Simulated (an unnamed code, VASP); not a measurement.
# Cross-check of GaAs between VASP and the unnamed code

Wanted: the spread between two codes on one cell, functional and k mesh. The cell is taken from a series of runs on this material, whose earlier steps may have relaxed, scaled, displaced or heated it; both programs get it as it stands.

Method: plane waves, with VASP 6.6.1 beside it; PBE, in the unnamed code.

### 1. Set-up

The structure is tetragonal, space group I-4m2 (No. 119). The conventional cell has a = 4.185 Å, b = 4.185 Å, c = 5.600 Å, α = 90.00°, β = 90.00°, γ = 90.00°. Ga has 4 As at 2.52 Å nearest. As has 4 Ga at 2.52 Å nearest. Farther neighbours are not listed.

### 2. VASP: zone-centre phonons, PBE, pair 1

Second derivatives magnify differences that forces hide, and they need a tight electronic threshold.

Lines of VASP's logs that name or quote its potential files are left out.

File INCAR:

```
SYSTEM = GaAs
PREC = Accurate
ENCUT = 500
EDIFF = 1E-08
NELM = 120
ISMEAR = 0
SIGMA = 0.02
LREAL = .FALSE.
ALGO = Normal
GGA = PE
NBANDS = 15
LORBIT = 11
LWAVE = .FALSE.
LCHARG = .FALSE.
ISIF = 2
IBRION = 8
LASPH = .TRUE.
GGA_COMPAT = .FALSE.
EFERMI = MIDGAP
KPAR = 2
```

File POSCAR:

```
GaAs
1.0
    0.0000000000      2.9591355958      2.8000209047
    2.9591355958      0.0000000000      2.8000209047
    2.9591355958      2.9591355958      0.0000000000
Ga As
1 1
Direct
    0.0000000000      0.0000000000      0.0000000000
    0.7500000000      0.7500000000      0.7500000000
```

File KPOINTS:

```
Automatic mesh
0
Gamma
12 12 12
0 0 0
```

The projector-augmented-wave data sets are Ga_d and As (PBE family, release 64).

Run with:

```
$ mpirun -np 2 vasp_std
```

Numbers of over 12 decimals in the logs are rounded to 6 here.

Log:

```text
[banner, memory and clock lines left out]
running    2 mpi-ranks, on    1 nodes
 distrk:  each k-point on    1 cores,    2 groups
 distr:  one band on    1 cores,    1 groups

 POSCAR found type information on POSCAR GaAs
 POSCAR found :  2 types and       2 ions
 LDA part: xc-table for (Slater+PW92), standard interpolation
 POSCAR, INCAR and KPOINTS ok, starting setup
 FFT: planning ... GRIDC
 FFT: planning ... GRID_SOFT
 FFT: planning ... GRID
 WAVECAR not read
 entering main loop
       N       E                     dE             d eps       ncg     rms          rms(c)
DAV:   1     0.807397888670E+02    0.80740E+02   -0.88410E+03  4962   0.157E+03
DAV:   2    -0.202986476662E+01   -0.82770E+02   -0.79222E+02  5562   0.307E+02
DAV:   3    -0.829351018359E+01   -0.62636E+01   -0.62319E+01  5968   0.679E+01
DAV:   4    -0.839441366108E+01   -0.10090E+00   -0.10089E+00  6042   0.970E+00
DAV:   5    -0.839587747227E+01   -0.14638E-02   -0.14637E-02  6235   0.100E+00    0.266E+00
DAV:   6    -0.826528989666E+01    0.13059E+00   -0.22491E-01  7555   0.773E+00    0.159E+00
DAV:   7    -0.825032262022E+01    0.14967E-01   -0.55154E-02  6151   0.167E+00    0.550E-01
DAV:   8    -0.825119463809E+01   -0.87202E-03   -0.92863E-03  6073   0.112E+00    0.859E-02
DAV:   9    -0.825159355990E+01   -0.39892E-03   -0.93384E-04  5933   0.396E-01    0.537E-02
DAV:  10    -0.825165805838E+01   -0.64498E-04   -0.65478E-05  6346   0.735E-02    0.290E-02
DAV:  11    -0.825171245016E+01   -0.54392E-04   -0.81759E-05  5639   0.673E-02    0.418E-03
DAV:  12    -0.825171283489E+01   -0.38473E-06   -0.13037E-06  6143   0.147E-02    0.176E-03
DAV:  13    -0.825171328706E+01   -0.45217E-06   -0.53412E-07  5968   0.545E-03    0.569E-04
DAV:  14    -0.825171328946E+01   -0.23956E-08   -0.11019E-08  4924   0.116E-03
   1 F= -.82517133E+01 E0= -.82517133E+01  d E =-.118471E-12
 Linear response reoptimize wavefunctions to high precision
DAV:   1    -0.825171331684E+01   -0.27378E-07   -0.39893E-09  5831   0.540E-04
DAV:   2    -0.825171331685E+01   -0.10004E-10   -0.91495E-11  3880   0.745E-05
 Linear response DOF=           4
 Linear response progress:
  Degree of freedom:   1/  4
       N       E                     dE             d eps       ncg     rms          rms(c)
RMM:   1    -0.164447518328E+00   -0.16445E+00    0.56460E-02 18103   0.782E+00
RMM:   2    -0.163337568057E+00    0.11100E-02   -0.24731E-02 27465   0.133E+00    0.410E-02
RMM:   3    -0.163540592009E+00   -0.20302E-03   -0.32719E-03 28725   0.396E-01    0.262E-02
RMM:   4    -0.163339201714E+00    0.20139E-03   -0.14490E-03 30530   0.180E-01    0.895E-03
RMM:   5    -0.163336473490E+00    0.27282E-05   -0.53605E-05 29962   0.460E-02    0.411E-03
RMM:   6    -0.163348758245E+00   -0.12285E-04   -0.73557E-06 28802   0.188E-02    0.580E-04
RMM:   7    -0.163348431292E+00    0.32695E-06   -0.19453E-06 29676   0.778E-03    0.331E-04
RMM:   8    -0.163352670726E+00   -0.42394E-05   -0.45230E-07 28575   0.341E-03    0.709E-05
RMM:   9    -0.163352991700E+00   -0.32097E-06   -0.15351E-07 29626   0.147E-03    0.348E-05
RMM:  10    -0.163353425127E+00   -0.43343E-06   -0.97429E-08 29831   0.701E-04    0.177E-05
RMM:  11    -0.163353572454E+00   -0.14733E-06   -0.32107E-08 28031   0.324E-04    0.570E-06
RMM:  12    -0.163353589512E+00   -0.17057E-07   -0.22499E-08 30268   0.163E-04    0.434E-06
RMM:  13    -0.163353693188E+00   -0.10368E-06   -0.96393E-09 29715   0.850E-05    0.137E-06
RMM:  14    -0.163353667193E+00    0.25996E-07   -0.21013E-09 29278   0.466E-05    0.103E-06
RMM:  15    -0.163353680835E+00   -0.13642E-07   -0.26946E-09 29506   0.282E-05    0.300E-07
RMM:  16    -0.163353683053E+00   -0.22180E-08   -0.27527E-09 24289   0.195E-05    0.326E-07
 first order change of Fermi-energy  -0.14100E-04
 force on displaced ion       1 direction 1 :  -7.671   0.000  -0.000
 Linear response progress:
  Degree of freedom:   2/  4
       N       E                     dE             d eps       ncg     rms          rms(c)
RMM:   1    -0.163966477220E+00   -0.16397E+00    0.80596E-02 10626   0.792E+00
RMM:   2    -0.163169111184E+00    0.79737E-03   -0.25029E-02 15868   0.130E+00    0.415E-02
RMM:   3    -0.163237760179E+00   -0.68649E-04   -0.37788E-03 16608   0.422E-01    0.251E-02
RMM:   4    -0.163068821743E+00    0.16894E-03   -0.20310E-03 17769   0.200E-01    0.958E-03
RMM:   5    -0.163050048915E+00    0.18773E-04   -0.59529E-05 17405   0.472E-02    0.435E-03
RMM:   6    -0.163063511459E+00   -0.13463E-04   -0.82552E-06 16802   0.193E-02    0.668E-04
RMM:   7    -0.163060149223E+00    0.33622E-05   -0.18179E-06 17197   0.781E-03    0.374E-04
RMM:   8    -0.163063613849E+00   -0.34646E-05   -0.43659E-07 16636   0.353E-03    0.100E-04
RMM:   9    -0.163064428013E+00   -0.81416E-06   -0.12576E-07 17334   0.153E-03    0.434E-05
RMM:  10    -0.163065317311E+00   -0.88930E-06   -0.42637E-08 17439   0.729E-04    0.156E-05
RMM:  11    -0.163065364412E+00   -0.47101E-07   -0.17846E-08 16688   0.338E-04    0.406E-06
RMM:  12    -0.163065394450E+00   -0.30037E-07   -0.68013E-09 17731   0.168E-04    0.432E-06
RMM:  13    -0.163065517561E+00   -0.12311E-06   -0.40547E-09 17281   0.878E-05    0.189E-06
RMM:  14    -0.163065483469E+00    0.34092E-07   -0.25520E-09 17284   0.471E-05    0.984E-07
RMM:  15    -0.163065501116E+00   -0.17647E-07   -0.12600E-09 17086   0.282E-05    0.313E-07
RMM:  16    -0.163065505687E+00   -0.45716E-08   -0.93471E-10 15532   0.191E-05    0.194E-07
 first order change of Fermi-energy   0.34873E-04
 force on displaced ion       1 direction 3 :   0.000   0.000  -7.789
 Linear response progress:
  Degree of freedom:   3/  4
       N       E                     dE             d eps       ncg     rms          rms(c)
RMM:   1    -0.444908607700E-01   -0.44491E-01    0.63771E-02 32144   0.138E+00
RMM:   2    -0.436160599018E-01    0.87480E-03   -0.34740E-03 25355   0.347E-01    0.772E-02
RMM:   3    -0.436351267768E-01   -0.19067E-04   -0.24663E-04 28931   0.111E-01    0.440E-02
RMM:   4    -0.438797670623E-01   -0.24464E-03   -0.49612E-05 29094   0.517E-02    0.421E-03
RMM:   5    -0.438897265660E-01   -0.99595E-05   -0.41706E-06 29419   0.142E-02    0.226E-03
RMM:   6    -0.438775762037E-01    0.12150E-04   -0.82185E-07 28036   0.536E-03    0.420E-04
RMM:   7    -0.438776092988E-01   -0.33095E-07   -0.10239E-07 29241   0.188E-03    0.166E-04
RMM:   8    -0.438774827385E-01    0.12656E-06   -0.23763E-08 28419   0.803E-04    0.472E-05
RMM:   9    -0.438774001760E-01    0.82563E-07   -0.22332E-09 28286   0.303E-04    0.738E-06
RMM:  10    -0.438773334689E-01    0.66707E-07   -0.55323E-10 29171   0.113E-04    0.391E-06
RMM:  11    -0.438773380547E-01   -0.45859E-08   -0.11834E-10 28547   0.469E-05    0.162E-06
 first order change of Fermi-energy   0.12876E-03
 force on displaced ion       2 direction 1 :  -7.670   0.000   0.000
 Linear response progress:
  Degree of freedom:   4/  4
       N       E                     dE             d eps       ncg     rms          rms(c)
RMM:   1    -0.441059090137E-01   -0.44106E-01    0.62399E-02 18204   0.135E+00
RMM:   2    -0.434513394608E-01    0.65457E-03   -0.35366E-03 15000   0.330E-01    0.734E-02
RMM:   3    -0.434114223929E-01    0.39917E-04   -0.27522E-04 16951   0.107E-01    0.420E-02
RMM:   4    -0.436117881720E-01   -0.20037E-03   -0.47540E-05 16853   0.508E-02    0.414E-03
RMM:   5    -0.436262756318E-01   -0.14487E-04   -0.41410E-06 16943   0.141E-02    0.210E-03
RMM:   6    -0.436191162916E-01    0.71593E-05   -0.76851E-07 16544   0.530E-03    0.531E-04
RMM:   7    -0.436169941377E-01    0.21222E-05   -0.10694E-07 17039   0.195E-03    0.117E-04
RMM:   8    -0.436168519564E-01    0.14218E-06   -0.22120E-08 16680   0.786E-04    0.452E-05
RMM:   9    -0.436167672843E-01    0.84672E-07   -0.24911E-09 16883   0.299E-04    0.973E-06
RMM:  10    -0.436167033202E-01    0.63964E-07   -0.96294E-10 16726   0.112E-04    0.426E-06
RMM:  11    -0.436167103480E-01   -0.70278E-08   -0.35818E-10 16679   0.475E-05    0.147E-06
 first order change of Fermi-energy   0.82814E-03
 force on displaced ion       2 direction 3 :  -0.000  -0.000  -7.768
 Linear response finished
```

From OUTCAR (step 2):

```text
ion  position               nearest neighbor table
   1  0.000  0.000  0.000-   2 2.52   2 2.52   2 2.52   2 2.52
   2  0.750  0.750  0.750-   1 2.52   1 2.52   1 2.52   1 2.52

  LATTYP: Found a body centered tetragonal cell.
 ALAT       =     4.1848496925
 C/A-ratio  =     1.3381703576

 Subroutine GETGRP returns: Found  8 space group operations
 (whereof  8 operations were pure point group operations)

The static configuration has the point symmetry D_2d.

 Found    163 irreducible k-points:

   k-points           NKPTS =    163   k-points in BZ     NKDIM =    163   number of bands    NBANDS=     15

   dimension x,y,z NGX =    30 NGY =   30 NGZ =   32
   dimension x,y,z NGXF=    60 NGYF=   60 NGZF=   64

   ENCUT  =  500.0 eV  36.75 Ry    6.06 a.u.   7.43  7.43  7.63*2*pi/ulx,y,z

   NELECT =      18.0000    total number of electrons

 k-points in reciprocal lattice and weights: Automatic mesh
   0.00000000  0.00000000  0.00000000       0.001
   0.08333333 -0.00000000  0.00000000       0.005
   0.16666667 -0.00000000  0.00000000       0.005
   0.25000000 -0.00000000  0.00000000       0.005
   0.33333333 -0.00000000  0.00000000       0.005
   0.41666667 -0.00000000  0.00000000       0.005
   0.50000000 -0.00000000  0.00000000       0.002
   0.08333333  0.08333333  0.00000000       0.001
   0.16666667  0.08333333  0.00000000       0.005
[...]
-0.33333333  0.16666667  0.50000000       0.002
  -0.25000000  0.25000000  0.50000000       0.001

 average (electrostatic) potential at core
       1 -67.0347       2 -51.0061

  Total       -0.8215311     -0.8215311      0.0385551      0.0000000     -0.0000000      0.0000000
  in kB      -26.8419191    -26.8419191      1.2597137      0.0000000     -0.0000000      0.0000000
  external PRESSURE =     -17.4747082 kB  Pullay stress =       0.0000000 kB

  energy-cutoff  :      500.00
  volume of cell :       49.04
      direct lattice vectors                 reciprocal lattice vectors
     0.000000000  2.959135596  2.800020905    -0.168968262  0.168968262  0.178570095
     2.959135596  0.000000000  2.800020905     0.168968262 -0.168968262  0.178570095
     2.959135596  2.959135596  0.000000000     0.168968262  0.168968262 -0.178570095

 POSITION                                       TOTAL-FORCE (eV/Angst)
 -----------------------------------------------------------------------------------
      0.00000      0.00000      0.00000        -0.000000     -0.000000     -0.000000
      4.43870      4.43870      4.20003         0.000000      0.000000      0.000000
 -----------------------------------------------------------------------------------
    total drift:                               -0.000002     -0.000002     -0.000007

 Eigenvectors and eigenvalues of the dynamical matrix
 ----------------------------------------------------

   1 f  =    7.255617 THz    45.588384 2PiTHz  242.021322 cm-1    30.006806 meV
             X         Y         Z           dx          dy          dz
      0.000000  0.000000  0.000000     0.000000    0.000000    0.720183
      4.438703  4.438703  4.200031    -0.000000   -0.000000   -0.693784

   2 f  =    7.204865 THz    45.269501 2PiTHz  240.328424 cm-1    29.796914 meV
             X         Y         Z           dx          dy          dz
      0.000000  0.000000  0.000000    -0.719728    0.000000   -0.000000
      4.438703  4.438703  4.200031     0.694256   -0.000000   -0.000000

   3 f  =    7.204865 THz    45.269501 2PiTHz  240.328424 cm-1    29.796914 meV
             X         Y         Z           dx          dy          dz
      0.000000  0.000000  0.000000     0.000000    0.719728   -0.000000
      4.438703  4.438703  4.200031    -0.000000   -0.694256    0.000000

   4 f/i=    0.000262 THz     0.001648 2PiTHz    0.008749 cm-1     0.001085 meV
             X         Y         Z           dx          dy          dz
      0.000000  0.000000  0.000000    -0.644215   -0.258803    0.000000
      4.438703  4.438703  4.200031    -0.667850   -0.268298    0.000000

   5 f/i=    0.000262 THz     0.001648 2PiTHz    0.008749 cm-1     0.001085 meV
             X         Y         Z           dx          dy          dz
      0.000000  0.000000  0.000000    -0.258803    0.644215   -0.000000
      4.438703  4.438703  4.200031    -0.268298    0.667850   -0.000000

   6 f/i=    0.005028 THz     0.031593 2PiTHz    0.167723 cm-1     0.020795 meV
             X         Y         Z           dx          dy          dz
      0.000000  0.000000  0.000000     0.000000   -0.000000   -0.693784
      4.438703  4.438703  4.200031    -0.000000   -0.000000   -0.720183

 ELASTIC MODULI CONTR FROM IONIC RELAXATION (kBar)
 Direction    XX          YY          ZZ          XY          YZ          ZX
 --------------------------------------------------------------------------------
 XX           0.0000      0.0000      0.0000      0.0000      0.0000      0.0000
 YY           0.0000      0.0000      0.0000      0.0000      0.0000      0.0000
 ZZ           0.0000      0.0000      0.0000      0.0000      0.0000      0.0000
 XY           0.0000      0.0000      0.0000   -107.1194      0.0000      0.0000
 YZ           0.0000      0.0000      0.0000      0.0000   -104.7647      0.0000
 ZX           0.0000      0.0000      0.0000      0.0000      0.0000    -90.3820
 --------------------------------------------------------------------------------
```

### 3. The unnamed code: zone-centre phonons, PBE, pair 1

The unnamed code runs on its PAW soft_1 files.

The same cell, functional, mesh and smearing now go to the unnamed code, which takes its cutoff from its data sets.

File input.yaml:

```yaml
crystal:
  lattice:
    - [0.0, 2.9591355958, 2.8000209047]
    - [2.9591355958, 0.0, 2.8000209047]
    - [2.9591355958, 2.9591355958, 0.0]
  atoms:
    - { symbol: Ga, position: [0.0, 0.0, 0.0] }
    - { symbol: As, position: [0.75, 0.75, 0.75] }
kpoints:
  mp_grid: { grid: [12, 12, 12] }
hamiltonian:
  xc: pbe
  pseudopotentials: { kind: paw, paw: { folder: soft_1 } }
scf:
  occupations: { method: gaussian, width: 0.02 }
output:
  eigenvalues: true
phonons:
  method: dfpt
```

Run with:

```
$ dft run input.yaml --threads 4 --pin off --max-ram 10240MiB --backend cpu --events-out ev --progress --plain --runs-dir out
```

Log:

```text
zone centre: on kpoints.mp_grid the ground state, and the responses unless they are solved on pairs of k-points, stand on 280 of the mesh's 1728 k-points, reduced under 4 symmetry operations, with k and −k counted as one. Each operation leaves every solved displacement unchanged or reverses it
Engine: dft, aarch64-unknown-linux-gnu
Pseudopotentials: kind: paw
Pseudopotential: Ga, paw, valence charge 13, recommended cutoff 420 eV (normal), soft_1/Ga.paw
Pseudopotential: As, paw, valence charge 15, recommended cutoff 420 eV (normal), soft_1/As.paw
Functional definition: PBE
  parameter kappa = 0.804
  parameter beta = 0.066725
  exchange = pbe_x(kappa = kappa, mu = beta*pi^2/3)
  correlation = pbe_c(beta = beta)
Crystal: 2 atoms, lattice volume = 49.037 Å³
Basis set: ecut = 420 eV, 925 PW (Γ), exchange–correlation on 60×60×60 points (8 copies of the dense FFT grid, shifted against one another)
Bands: 18, of which v1, the nominal top of the filled ones, is band 14 counted from 1 (13 counted from 0)
Symmetry: 8 space group operations
k-points: 280 of 1728 (irreducible under 4 space group operations, time reversal used)
Non-local potential: Ga, projectors of the file, l = 0: 2, l = 1: 2, l = 2: 3, l = 3: 1
Non-local potential: As, projectors of the file, l = 0: 2, l = 1: 2, l = 2: 3, l = 3: 1
PAW form: soft (Blöchl's): semilocal exchange-correlation on the pseudo side does not see the compensation charge
PAW one-centre angular grid: Ga, 590 points (default); XC on 64 Gauss nodes
PAW one-centre angular grid: As, 590 points (default); XC on 64 Gauss nodes
Initial density: superposition of atomic densities (chi_scale 0.1, normalization cell, long waves kept (reshape's long-wave potential 0.00 eV rms))
Initial wavefunctions: pseudopotential atomic-orbital guess
Functional: x = pbe(κ = 0.804, μ = 0.219515), c = pbe(β = 0.066725)
SCF iter   1: F=—  HF=-8639.927188 eV  |F-HF|=—  |Δ(HF+E_count)|=         —  Δρ=4.08e-2  dr2=4.45e-1  ethr=3.10e-3  ⟨swp⟩=6.0  Hψ=23558  notcnv=0
preconditioner: auto → none  [insulator: Δε(μ)=0.182 eV  Ē_g=15.352 eV  σ=0.020 eV  W_gap=1.00  n_scr=14 (ndim 8)  ℏωp=22.5 eV  f_vac=0.010  D(μ)=0.00/eV (n_scr^D=0)  ε∞_Penn≈3.1]
SCF iter   2: F=—  HF=-8639.861001 eV  |F-HF|=—  |Δ(HF+E_count)|=   6.62e-2  Δρ=1.73e-2  dr2=8.31e-2  ethr=1.59e-3  ⟨swp⟩=2.0  Hψ=8400  notcnv=0
SCF iter   3: F=—  HF=-8639.856585 eV  |F-HF|=—  |Δ(HF+E_count)|=   4.42e-3  Δρ=6.03e-3  dr2=1.23e-2  ethr=2.97e-4  ⟨swp⟩=2.0  Hψ=8680  notcnv=0
SCF iter   4: F=—  HF=-8639.847036 eV  |F-HF|=—  |Δ(HF+E_count)|=   9.55e-3  Δρ=8.19e-4  dr2=1.12e-4  ethr=4.39e-5  ⟨swp⟩=3.0  Hψ=9323  notcnv=0
SCF iter   5: F=—  HF=-8639.847121 eV  |F-HF|=—  |Δ(HF+E_count)|=   8.47e-5  Δρ=2.37e-4  dr2=2.10e-5  ethr=3.99e-7  ⟨swp⟩=2.0  Hψ=8960  notcnv=0
SCF iter   6: F=—  HF=-8639.847121 eV  |F-HF|=—  |Δ(HF+E_count)|=   3.05e-7  Δρ=6.42e-5  dr2=1.25e-6  ethr=7.49e-8  ⟨swp⟩=2.0  Hψ=8960  notcnv=0
SCF iter   7: F=—  HF=-8639.847122 eV  |F-HF|=—  |Δ(HF+E_count)|=   2.16e-7  Δρ=1.08e-5  dr2=4.05e-8  ethr=4.46e-9  ⟨swp⟩=2.0  Hψ=8960  notcnv=0
SCF iter   8: F=—  HF=-8639.847122 eV  |F-HF|=—  |Δ(HF+E_count)|=   6.03e-8  Δρ=2.31e-6  dr2=1.83e-9  ethr=1.45e-10  ⟨swp⟩=2.0  Hψ=8960  notcnv=0
SCF iter   9: F=—  HF=-8639.847122 eV  |F-HF|=—  |Δ(HF+E_count)|=  8.09e-10  Δρ=5.01e-7  dr2=1.07e-10  ethr=6.52e-12  ⟨swp⟩=2.0  Hψ=8960  notcnv=0
SCF iter  10: F=-8639.847122 eV  HF=-8639.847122 eV  |F-HF|=1.82e-12  |Δ(HF+E_count)|=  4.11e-10  Δρ=1.57e-8  dr2=9.91e-14  ethr=1.00e-12  ⟨swp⟩=6.0  Hψ=22784  notcnv=0
SCF 1 converged in 10 iterations: F = -8639.847122 eV  dr2 = 9.91e-14
  greatest PAW one-centre occupation: 0.999 electrons in one spin orbital (limit 2), on the As atom at site 1 (counted from 0), in its partial waves of l = 2
DFPT response loops at Γ: preconditioner auto → none (the input reference at scf.mixing.eps_inf says where Resta's filter doesn't serve); β = 0.50; Broyden in place of MSR1
SCF converged after 10 iterations
Free energy (F): -8639.847122 eV
Harris-Foulkes:  -8639.847122 eV  (|F-HF|=1.82e-12)
Internal energy: -8639.847122 eV  (E = F + TS)
E sigma→0 (E₀):  -8639.847122 eV
Fermi energy:    6.970628 eV
--- Per-component energies (eV) ---
  E_band       = -344.491081
  E_kinetic    = 207.737594
  E_local      = -3774.092742  (includes V_loc(G=0)·N_el)
  E_nonlocal   = -486.659949
  E_hartree    = 2177.807918
  E_xc         = -132.911658
  E_vxc        = -128.611861  (∫ρ·V_xc dr)
  E_paw        = -4004.494284  (= ΣΔE_a)
  E_vpaw       = -518.479737  (= ΣTr[D̂ρ^β])
  E_aug_tail   = -0.000220  (compensation charges beyond the density's cutoff)
  E_ewald      = -2627.233781
  E_smearing   = -0.000000  (= −TS)
  E_closure    = 0.000000  (closes the sum)
  Σ components = -8639.847122   (vs F -8639.847122, Δ=0.00e0)
--- Band table (eV; the first three rows and the last of 280) ---
  k-point 0: bands = [... 10 lower, -5.2856, 6.7809, 6.7870, 6.7870, 7.0578, 10.5103, 10.6590, 10.6590]
  k-point 1: bands = [... 10 lower, -5.2133, 5.5251, 6.6790, 6.8790, 7.8292, 10.5842, 10.8045, 10.8370]
  k-point 2: bands = [... 10 lower, -5.0027, 4.1723, 6.4210, 6.6680, 8.1766, 10.9636, 11.1187, 11.4340]
  k-point 279: bands = [... 10 lower, -3.0214, 0.6373, 4.2638, 4.2638, 8.2514, 8.3064, 16.4296, 16.4296]
--- Phonons (Γ-DFPT): 4 representative perturbations + reference, on 280 of 1728 k-points (Σ response iterations 12) ---
  k mesh reduced under 4 symmetry operations, with k and −k counted as one. Each operation leaves every solved displacement unchanged or reverses it
  ASR residual: 1.751e-5 → 0.000e0 eV/Å²; symmetrization residual: 5.461e-6 eV/Å²
  ASR residual per site (eV/Å²): 7.10e-6 1.75e-5
  Γ frequencies (cm⁻¹): 0.00 0.00 0.00 239.48 239.48 240.96
  non-analytic LO–TO correction: not included (Born effective charges unavailable; polar crystals: no LO–TO splitting at Γ)
```

Wall time 34 s (4 threads of Arm Neoverse V1, shared host); peak memory 1 GiB.

Reading the cycles: dr2 is the Hartree energy of the density residual (eV), the measure of convergence; HF is the Harris–Foulkes estimate of the energy, which meets the free energy F at convergence.

(Continued in part 2 of 2.)

[Lines on the potential files, build, host, timing and source positions are cut from VASP's logs without a mark.]

[Logs are printed without paths, hosts, clocks, repeated set-up lines and the standing remarks that a program may print on its own settings, such as how far it seeks lower states.]

[Hosts, paths, dates, database ids (printed as entryN), source tags and the programs' standing remarks are cut or masked in the printed files.]

[VASP runs that did not converge can be left out without a line of their own.]
